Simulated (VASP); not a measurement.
# NbRh (P4/mmm) in VASP: a series of runs

Runs on NbRh. Level: PBEsol+D3(BJ). Tasks: single point.

Everything below comes from runs of VASP 6.6.1. Logs are shortened: lines on timing, memory, paths and dates and some standing lists are left out, and cuts for length are marked.

## Step 1: The cell of the first run

The structure is tetragonal, space group P4/mmm (No. 123). Conventional cell: a = 2.784 Å, b = 2.784 Å, c = 3.731 Å, α = 90.00°, β = 90.00°, γ = 90.00°. Nb (site symmetry 4/mmm) has 8 Rh at 2.71 Å and 4 Nb at 2.78 Å within 3.6 Å. Rh (site symmetry 4/mmm) has 8 Nb at 2.71 Å and 4 Rh at 2.78 Å within 3.6 Å.

## Step 2: Single point, PBEsol+D3(BJ)

File INCAR:

```
PREC     = Accurate       # precision mode
ENCUT    = 520            # plane-wave cutoff, eV
EDIFF    = 1E-6           # SCF threshold, eV
ISMEAR   = -1             # smearing method
SIGMA    = 0.15           # smearing width, eV
LREAL    = False          # projectors in reciprocal space
LASPH    = True           # aspherical terms in the spheres
NELM     = 60             # most SCF steps
ALGO     = Normal         # electronic algorithm
ISIF     = 2              # what is computed and relaxed
LWAVE    = False          # write WAVECAR
LCHARG   = False          # write CHGCAR
GGA      = PS             # functional
IVDW     = 12             # dispersion correction
NBANDS   = 21             # bands
```

File KPOINTS:

```
Automatic mesh
0
Gamma
  8 8 6
```

File POSCAR:

```
NbRh
1.0
    2.7839837210      0.0000000000      0.0000000000
    0.0000000000      2.7839837210      0.0000000000
    0.0000000000      0.0000000000      3.7312434881
Nb Rh
1 1
Direct
    0.0000000000      0.0000000000      0.0000000000
    0.5000000000      0.5000000000      0.5000000000
```

Potentials or basis: VASP PAW PBE potentials, release 64 (Nb_sv, Rh_pv).

Launch:

```sh
cat potpaw_PBE.64/Nb_sv/POTCAR potpaw_PBE.64/Rh_pv/POTCAR > POTCAR
mpirun -np 1 vasp_std > vasp.out
```

OUTCAR:

```text
PREC = Accurate
   ENCUT = 520
   EDIFF = 1E-6
   ISMEAR = -1
   LREAL = False
   LASPH = True
   NELM = 60
   ISIF = 2
   GGA = PS
   IVDW = 12
 IVDW          = 12

 ion  position               nearest neighbor table
   1  0.000  0.000  0.000-   2 2.71   2 2.71   2 2.71   2 2.71   2 2.71   2 2.71   2 2.71   2 2.71

   2  0.500  0.500  0.500-   1 2.71   1 2.71   1 2.71   1 2.71   1 2.71   1 2.71   1 2.71   1 2.71

  LATTYP: Found a simple tetragonal cell.
 ALAT       =     2.7839837210
 C/A-ratio  =     1.3402533427

  Lattice vectors:

 A1 = (   2.7839837210,   0.0000000000,   0.0000000000)
 A2 = (   0.0000000000,   2.7839837210,   0.0000000000)
 A3 = (   0.0000000000,   0.0000000000,   3.7312434881)

Analysis of symmetry for initial positions (statically):
=====================================================================
 Subroutine PRICEL returns:
 Original cell was already a primitive cell.

 Routine SETGRP: Setting up the symmetry group for a
 simple tetragonal supercell.

 Subroutine GETGRP returns: Found 16 space group operations
 (whereof 16 operations were pure point group operations)
 out of a pool of 16 trial point group operations.

The static configuration has the point symmetry D_4h.

Analysis of symmetry for dynamics (positions and initial velocities):
=====================================================================
 Subroutine PRICEL returns:
 Original cell was already a primitive cell.

 Routine SETGRP: Setting up the symmetry group for a
 simple tetragonal supercell.

 Subroutine GETGRP returns: Found 16 space group operations
 (whereof 16 operations were pure point group operations)
 out of a pool of 16 trial point group operations.

The dynamic configuration has the point symmetry D_4h.

 Subroutine INISYM returns: Found 16 space group operations
 (whereof 16 operations are pure point group operations),
 and found     1 'primitive' translations

----------------------------------------------------------------------------------------

                                     Primitive cell

  volume of cell :      28.9192

  direct lattice vectors                    reciprocal lattice vectors
     2.783983721  0.000000000  0.000000000     0.359197503  0.000000000  0.000000000
     0.000000000  2.783983721  0.000000000     0.000000000  0.359197503  0.000000000
     0.000000000  0.000000000  3.731243488     0.000000000  0.000000000  0.268007168

  length of vectors
     2.783983721  2.783983721  3.731243488     0.359197503  0.359197503  0.268007168

  position of ions in fractional coordinates (direct lattice)
     0.000000000  0.000000000  0.000000000
     0.500000000  0.500000000  0.500000000

  ion indices of the primitive-cell ions
   primitive index   ion index
                 1           1
                 2           2

----------------------------------------------------------------------------------------

 KPOINTS: Automatic mesh

Automatic generation of k-mesh.
 Grid dimensions read from file:
 generate k-points for:    8    8    6

 Generating k-lattice:

  Cartesian coordinates                     Fractional coordinates (reciprocal lattice)
     0.044899688  0.000000000  0.000000000     0.125000000  0.000000000  0.000000000
     0.000000000  0.044899688  0.000000000     0.000000000  0.125000000  0.000000000
     0.000000000  0.000000000  0.044667861     0.000000000  0.000000000  0.166666667

  Length of vectors
     0.044899688  0.044899688  0.044667861

  Shift w.r.t. Gamma in fractional coordinates (k-lattice)
     0.000000000  0.000000000  0.000000000

 Subroutine IBZKPT returns following result:
 ===========================================

 Found     60 irreducible k-points:

 Following reciprocal coordinates:
            Coordinates               Weight
  0.000000  0.000000  0.000000      1.000000
  0.125000  0.000000  0.000000      4.000000
  0.250000  0.000000  0.000000      4.000000
  0.375000  0.000000  0.000000      4.000000
  0.500000  0.000000  0.000000      2.000000
  0.125000  0.125000  0.000000      4.000000
[... 16 lines left out ...]
  0.375000  0.125000  0.166667     16.000000
  0.500000  0.125000  0.166667      8.000000
 [... further k-points ...]
   k-points           NKPTS =     60   k-points in BZ     NKDIM =     60   number of bands    NBANDS=     21
   number of dos      NEDOS =    301   number of ions     NIONS =      2
   total plane-waves  NPLWV =  16128
   dimension x,y,z NGX =    24 NGY =   24 NGZ =   28
   dimension x,y,z NGXF=    48 NGYF=   48 NGZF=   56
   ions per type =               1   1
   NGX,Y,Z   is equivalent  to a cutoff of  14.33, 14.33, 12.48 a.u.
   NGXF,Y,Z  is equivalent  to a cutoff of  28.66, 28.66, 24.95 a.u.
 SYSTEM =  unknown system
   PREC   = accura    normal or accurate (medium, high low for compatibility)
   ISTART =      0    job   : 0-new  1-cont  2-samecut
   ICHARG =      2    charge: 1-file 2-atom 10-const
   ISPIN  =      1    spin polarized calculation?
   LNONCOLLINEAR =      F non collinear calculations
   LSORBIT =      F    spin-orbit coupling
   LASPH  =      T    aspherical Exc in radial PAW
   ENCUT  =  520.0 eV  38.22 Ry    6.18 a.u.   5.18  5.18  6.94*2*pi/ulx,y,z
   NELM   =     60;   NELMIN=  2; NELMDL= -5     # of ELM steps
   EDIFF  = 0.1E-05   stopping-criterion for ELM
   LREAL  =      F    real-space projection
   EDIFFG = 0.1E-04   stopping-criterion for IOM
   NSW    =      0    number of steps for IOM
   IBRION =     -1    ionic relax: 0-MD 1-quasi-New 2-CG
   NFREE  =      0    steps in history (QN), initial steepest desc. (CG)
   ISIF   =      2    stress and relaxation
   ISYM   =      2    0-nonsym 1-usesym 2-fastsym
   POTIM  = 0.5000    time-step for ionic-motion
   TEBEG  =    0.0;   TEEND  =   0.0 temperature during run
   PSTRESS=    0.0 pullay stress
   NELECT =      28.0000    total number of electrons
   NUPDOWN=      -1.0000    fix difference up-down
   EMIN   =  10.00;   EMAX   =-10.00  energy-range for DOS
   EFERMI =   0.00;   METHOD = LEGACY
   ISMEAR =    -1;   SIGMA  =   0.15  broadening in eV -4-tet -1-fermi 0-gaus
   EFERMI_NEDOS =   21; number of points for ismear=-14 and -15
   IALGO  =     38    algorithm
   IMIX   =      4    mixing-type and parameters
     AMIX     =   0.40;   BMIX     =  1.00
     AMIX_MAG =   1.60;   BMIX_MAG =  1.00
  volume/ion in A,a.u.               =      14.46        97.58
  Fermi-wavevector in a.u.,A,eV,Ry     =   1.619566  3.060535 35.687978  2.622992
  Thomas-Fermi vector in A             =   2.713646
   LORBIT       =      0    0 simple, 1 ext, 2 COOP (PROOUT), +10 PAW based schemes
   GGA     = PS    functional components
   LHFCALC =     F    Hartree Fock is set to
   AEXX    =    0.0000 exact exchange contribution
   IVDW    =    12    specifies the selected vdW correction
   LEPSILON=     F    determine dielectric tensor
   LRPA    =     F    only Hartree local field effects (RPA)
 non-spin polarized calculation
  energy-cutoff  :      520.00
  volume of cell :       28.92
 maximum number of plane-waves:       800
 NGX is ok and might be reduce to    24
   NGX = 11   NGY = 11   NGZ = 13

 number of electron      28.0000002 magnetization

 Free energy of the ion-electron system (eV)
  ---------------------------------------------------
  ext. energy  EPLUGINS =         0.00000000
  ---------------------------------------------------
  free energy    TOTEN  =       -19.92516187 eV

  energy without entropy =      -19.80869388  energy(sigma->0) =      -19.86692787

 E-fermi :  13.0061     XC(G=0): -13.8691

 val. band max:       12.9943985649   @ k =   0.5000   0.0000   0.3333
 cond. band min:      13.0122014922   @ k =   0.3750   0.1250   0.0000
 fundamental gap:      0.0178029273
 Fermi energy:        13.0061227180

 k-point     1 :       0.0000    0.0000    0.0000
  band No.  band energies     occupation
      1     -41.6746      2.00000
      2     -33.5816      2.00000
      3     -33.3154      2.00000
      4     -33.3154      2.00000
      5     -17.7811      2.00000
      6     -17.1543      2.00000
[... 13 lines left out ...]
     20      25.4577      0.00000
     21      25.4577      0.00000

 k-point     2 :       0.1250    0.0000    0.0000
  band No.  band energies     occupation
      1     -41.6543      2.00000
      2     -33.5759      2.00000
      3     -33.3560      2.00000
      4     -33.3116      2.00000
      5     -17.7685      2.00000
      6     -17.3465      2.00000
[... 13 lines left out ...]
     20      24.1159      0.00000
     21      26.6056      0.00000

 k-point     3 :       0.2500    0.0000    0.0000
  band No.  band energies     occupation
      1     -41.6049      2.00000
      2     -33.5622      2.00000
      3     -33.4530      2.00000
      4     -33.3023      2.00000
      5     -17.7920      2.00000
      6     -17.7377      2.00000
[... 13 lines left out ...]
     20      23.3771      0.00000
     21      27.4105      0.00000

 k-point     4 :       0.3750    0.0000    0.0000
  band No.  band energies     occupation
      1     -41.5549      2.00000
      2     -33.5486      2.00000
      3     -33.5485      2.00000
      4     -33.2929      2.00000
      5     -18.2147      2.00000
      6     -17.7068      2.00000
[... 13 lines left out ...]
     20      26.3385      0.00000
     21      26.3389      0.00000

 k-point     5 :       0.5000    0.0000    0.0000
  band No.  band energies     occupation
      1     -41.5340      2.00000
      2     -33.5878      2.00000
      3     -33.5428      2.00000
      4     -33.2891      2.00000
      5     -18.3838      2.00000
      6     -17.6940      2.00000
[... 13 lines left out ...]
     20      25.8220      0.00000
     21      28.4813      0.00000

 k-point     6 :       0.1250    0.1250    0.0000
  band No.  band energies     occupation
      1     -41.6338      2.00000
      2     -33.5704      2.00000
      3     -33.3534      2.00000
      4     -33.3513      2.00000
      5     -17.7543      2.00000
      6     -17.3434      2.00000
[... 13 lines left out ...]
     20      25.0241      0.00000
     21      25.2167      0.00000

 k-point     7 :       0.2500    0.1250    0.0000
  band No.  band energies     occupation
      1     -41.5841      2.00000
      2     -33.5572      2.00000
      3     -33.4498      2.00000
      4     -33.3435      2.00000
      5     -17.7696      2.00000
      6     -17.7200      2.00000
[... 13 lines left out ...]
     20      23.7642      0.00000
     21      26.8335      0.00000
[... 291 lines left out ...]
      1     -41.5317      2.00000
      2     -33.5927      2.00000
      3     -33.5474      2.00000
      4     -33.2889      2.00000
      5     -18.3690      2.00000
      6     -17.6985      2.00000
[... 13 lines left out ...]
     20      24.9377      0.00000
     21      26.5964      0.00000

 k-point    21 :       0.1250    0.1250    0.1667
  band No.  band energies     occupation
      1     -41.6347      2.00000
      2     -33.5678      2.00000
      3     -33.3528      2.00000
      4     -33.3522      2.00000
      5     -17.7821      2.00000
      6     -17.3394      2.00000
[... 13 lines left out ...]
     20      25.8560      0.00000
     21      26.1669      0.00000

 k-point    22 :       0.2500    0.1250    0.1667
  band No.  band energies     occupation
      1     -41.5837      2.00000
      2     -33.5576      2.00000
      3     -33.4514      2.00000
      4     -33.3435      2.00000
      5     -17.7710      2.00000
      6     -17.7320      2.00000
[... 13 lines left out ...]
     20      23.6152      0.00000
     21      27.7658      0.00000

 k-point    23 :       0.3750    0.1250    0.1667
  band No.  band energies     occupation
      1     -41.5321      2.00000
      2     -33.5520      2.00000
      3     -33.5442      2.00000
      4     -33.3345      2.00000
      5     -18.1769      2.00000
      6     -17.6956      2.00000
[... 13 lines left out ...]
     20      23.9577      0.00000
     21      27.2888      0.00000

 k-point    24 :       0.5000    0.1250    0.1667
  band No.  band energies     occupation
      1     -41.5105      2.00000
      2     -33.5894      2.00000
      3     -33.5427      2.00000
      4     -33.3308      2.00000
      5     -18.3419      2.00000
      6     -17.6780      2.00000
[... 13 lines left out ...]
     20      24.9512      0.00000
     21      26.5324      0.00000

 [... further k-points ...]

------------------------ aborting loop because EDIFF is reached ----------------------------------------

 Edisp (eV)   -1.49230

 E8    (eV) :    -1.0364

  FORCE on cell =-STRESS in cart. coord.  units (eV):
  Direction    XX          YY          ZZ          XY          YZ          ZX
  --------------------------------------------------------------------------------------
  -------------------------------------------------------------------------------------
  Total       1.26939     1.26939     1.75624     0.00000    -0.00000     0.00000
  in kB      70.32654    70.32654    97.29907     0.00000    -0.00000     0.00000
  external pressure =       79.32 kB  Pullay stress =        0.00 kB

 VOLUME and BASIS-vectors are now :
 -----------------------------------------------------------------------------
  energy-cutoff  :      520.00
  volume of cell :       28.92
      direct lattice vectors                 reciprocal lattice vectors
     2.783983721  0.000000000  0.000000000     0.359197503  0.000000000  0.000000000
     0.000000000  2.783983721  0.000000000     0.000000000  0.359197503  0.000000000
     0.000000000  0.000000000  3.731243488     0.000000000  0.000000000  0.268007168

 POSITION                                       TOTAL-FORCE (eV/Angst)
 -----------------------------------------------------------------------------------
      0.00000      0.00000      0.00000         0.000000      0.000000      0.000000
      1.39199      1.39199      1.86562         0.000000      0.000000      0.000000
 -----------------------------------------------------------------------------------
    total drift:                                0.000000      0.000000     -0.000000

  FREE ENERGIE OF THE ION-ELECTRON SYSTEM (eV)
  ---------------------------------------------------
  free  energy   TOTEN  =       -21.4174622630 eV

  energy  without entropy=      -21.3009942806  energy(sigma->0) =      -21.35922827
```

Run time: 26 s. Hardware: 1 thread of Intel Xeon 6975P-C, shared host; peak memory 0.18 GiB.

Results:

```
Free energy                : -21.4175 eV
Pressure                   : 7.9 GPa
Band gap on the k mesh     : zero (band 14 reaches 16.62 eV, above the bottom of band 15 at 11.58 eV)
Dispersion energy per atom : -0.746 eV
```

Caveat: three body term missing; the PAW data sets were made with another functional, which shifts forces and pressure a little; pairwise dispersion overbinds metals, which lowers pressure and volume.

## Step 3: Single point, PBEsol+D3(BJ)

This run uses another cell than the first one, of 14.77 Å³/atom, 1.021 times its volume.

File INCAR:

```
PREC = Accurate
ENCUT = 520
EDIFF = 1E-6
ISMEAR = -1
SIGMA = 0.15
LREAL = F
LASPH = T
NELM = 60
ALGO = Normal
ISIF = 2
LWAVE = F
LCHARG = F
GGA = PS
IVDW = 12
NBANDS = 21
```

File KPOINTS:

```
regular mesh
0
Gamma
  8 8 6
```

File POSCAR:

```
NbRh
1.0
    2.8035898861      0.0000000000      0.0000000000
    0.0000000000      2.8035898861      0.0000000000
    0.0000000000      0.0000000000      3.7575207164
Nb Rh
1 1
Direct
    0.0000000000      0.0000000000      0.0000000000
    0.5000000000      0.5000000000      0.5000000000
```

Potentials or basis: VASP PAW PBE potentials, release 64 (Nb_sv, Rh_pv).

Launch:

```sh
cat potpaw_PBE.64/Nb_sv/POTCAR potpaw_PBE.64/Rh_pv/POTCAR > POTCAR
mpirun -np 1 vasp_std > vasp.out
```

OUTCAR:

```text
PREC = Accurate
   ENCUT = 520
   EDIFF = 1E-6
   ISMEAR = -1
   LREAL = F
   LASPH = T
   NELM = 60
   ISIF = 2
   GGA = PS
   IVDW = 12
 IVDW          = 12

 ion  position               nearest neighbor table
   1  0.000  0.000  0.000-   2 2.73   2 2.73   2 2.73   2 2.73   2 2.73   2 2.73   2 2.73   2 2.73

   2  0.500  0.500  0.500-   1 2.73   1 2.73   1 2.73   1 2.73   1 2.73   1 2.73   1 2.73   1 2.73

  LATTYP: Found a simple tetragonal cell.
 ALAT       =     2.8035898861
 C/A-ratio  =     1.3402533427

[... 766 lines left out ...]

 Edisp (eV)   -1.46092

 E8    (eV) :    -1.0146

  FORCE on cell =-STRESS in cart. coord.  units (eV):
  Direction    XX          YY          ZZ          XY          YZ          ZX
  --------------------------------------------------------------------------------------
  -------------------------------------------------------------------------------------
  Total       0.23662     0.23662     0.62814     0.00000     0.00000     0.00000
  in kB      12.83629    12.83629    34.07491     0.00000     0.00000     0.00000
  external pressure =       19.92 kB  Pullay stress =        0.00 kB

 VOLUME and BASIS-vectors are now :
 -----------------------------------------------------------------------------
  energy-cutoff  :      520.00
  volume of cell :       29.53
      direct lattice vectors                 reciprocal lattice vectors
     2.803589886  0.000000000  0.000000000     0.356685550  0.000000000  0.000000000
     0.000000000  2.803589886  0.000000000     0.000000000  0.356685550  0.000000000
     0.000000000  0.000000000  3.757520716     0.000000000  0.000000000  0.266132931

 POSITION                                       TOTAL-FORCE (eV/Angst)
 -----------------------------------------------------------------------------------
      0.00000      0.00000      0.00000         0.000000      0.000000      0.000000
      1.40179      1.40179      1.87876         0.000000      0.000000      0.000000
 -----------------------------------------------------------------------------------
    total drift:                                0.000000      0.000000     -0.000000

  FREE ENERGIE OF THE ION-ELECTRON SYSTEM (eV)
  ---------------------------------------------------
  free  energy   TOTEN  =       -21.4367846471 eV

  energy  without entropy=      -21.3169191794  energy(sigma->0) =      -21.37685191
```

stdout:

```text
POSCAR found type information on POSCAR NbRh
 POSCAR found :  2 types and       2 ions
 scaLAPACK will be used
 -----------------------------------------------------------------------------
|                                                                             |
|                                                                             |
|     You enforced a specific xc type in the INCAR file but a different       |
|     I HOPE YOU KNOW WHAT YOU ARE DOING!                                     |
|                                                                             |
 -----------------------------------------------------------------------------

 LDA part: xc-table for (Slater+PW92), standard interpolation
 POSCAR, INCAR and KPOINTS ok, starting setup
 FFT: planning ... GRIDC
 FFT: planning ... GRID_SOFT
 FFT: planning ... GRID
 WAVECAR not read
 entering main loop
```

It took 26 s on 1 thread of Intel Xeon 6975P-C, shared host; peak memory 0.18 GiB.

What came out:

```yaml
Free_energy: -21.4368 eV
Pressure: 2.0 GPa
Band_gap_on_the_k_mesh: zero (band 14 reaches 16.17 eV, above the bottom of band 15 at 11.26 eV)
Dispersion_energy_per_atom: -0.730 eV
```

Levels at points of the mesh, in eV from the Fermi level:
| k point | band 12 | band 13 | band 14 | band 15 | band 16 | band 17 |
| --- | --- | --- | --- | --- | --- | --- |
| (0.00, 0.00, 0.00) | -2.41 | -1.00 | -0.72 | 1.26 | 4.41 | 4.41 |
| (0.50, 0.00, 0.00) | -1.92 | -1.72 | -1.60 | -1.39 | 1.25 | 2.76 |
| (0.50, 0.50, 0.00) | 0.60 | 1.48 | 3.52 | 3.52 | 3.94 | 3.94 |
| (0.00, 0.00, 0.50) | -1.62 | -1.62 | -1.53 | -0.54 | 1.34 | 1.99 |
| (0.50, 0.00, 0.50) | -2.55 | -0.46 | 1.09 | 1.11 | 1.74 | 3.38 |
| (0.50, 0.50, 0.50) | -2.06 | -2.06 | -1.40 | 0.60 | 2.86 | 6.40 |

Caveat: three body term missing; the PAW data sets were made with another functional, which shifts forces and pressure a little; pairwise dispersion overbinds metals, which lowers pressure and volume.

(Continued in part 2 of 2.)
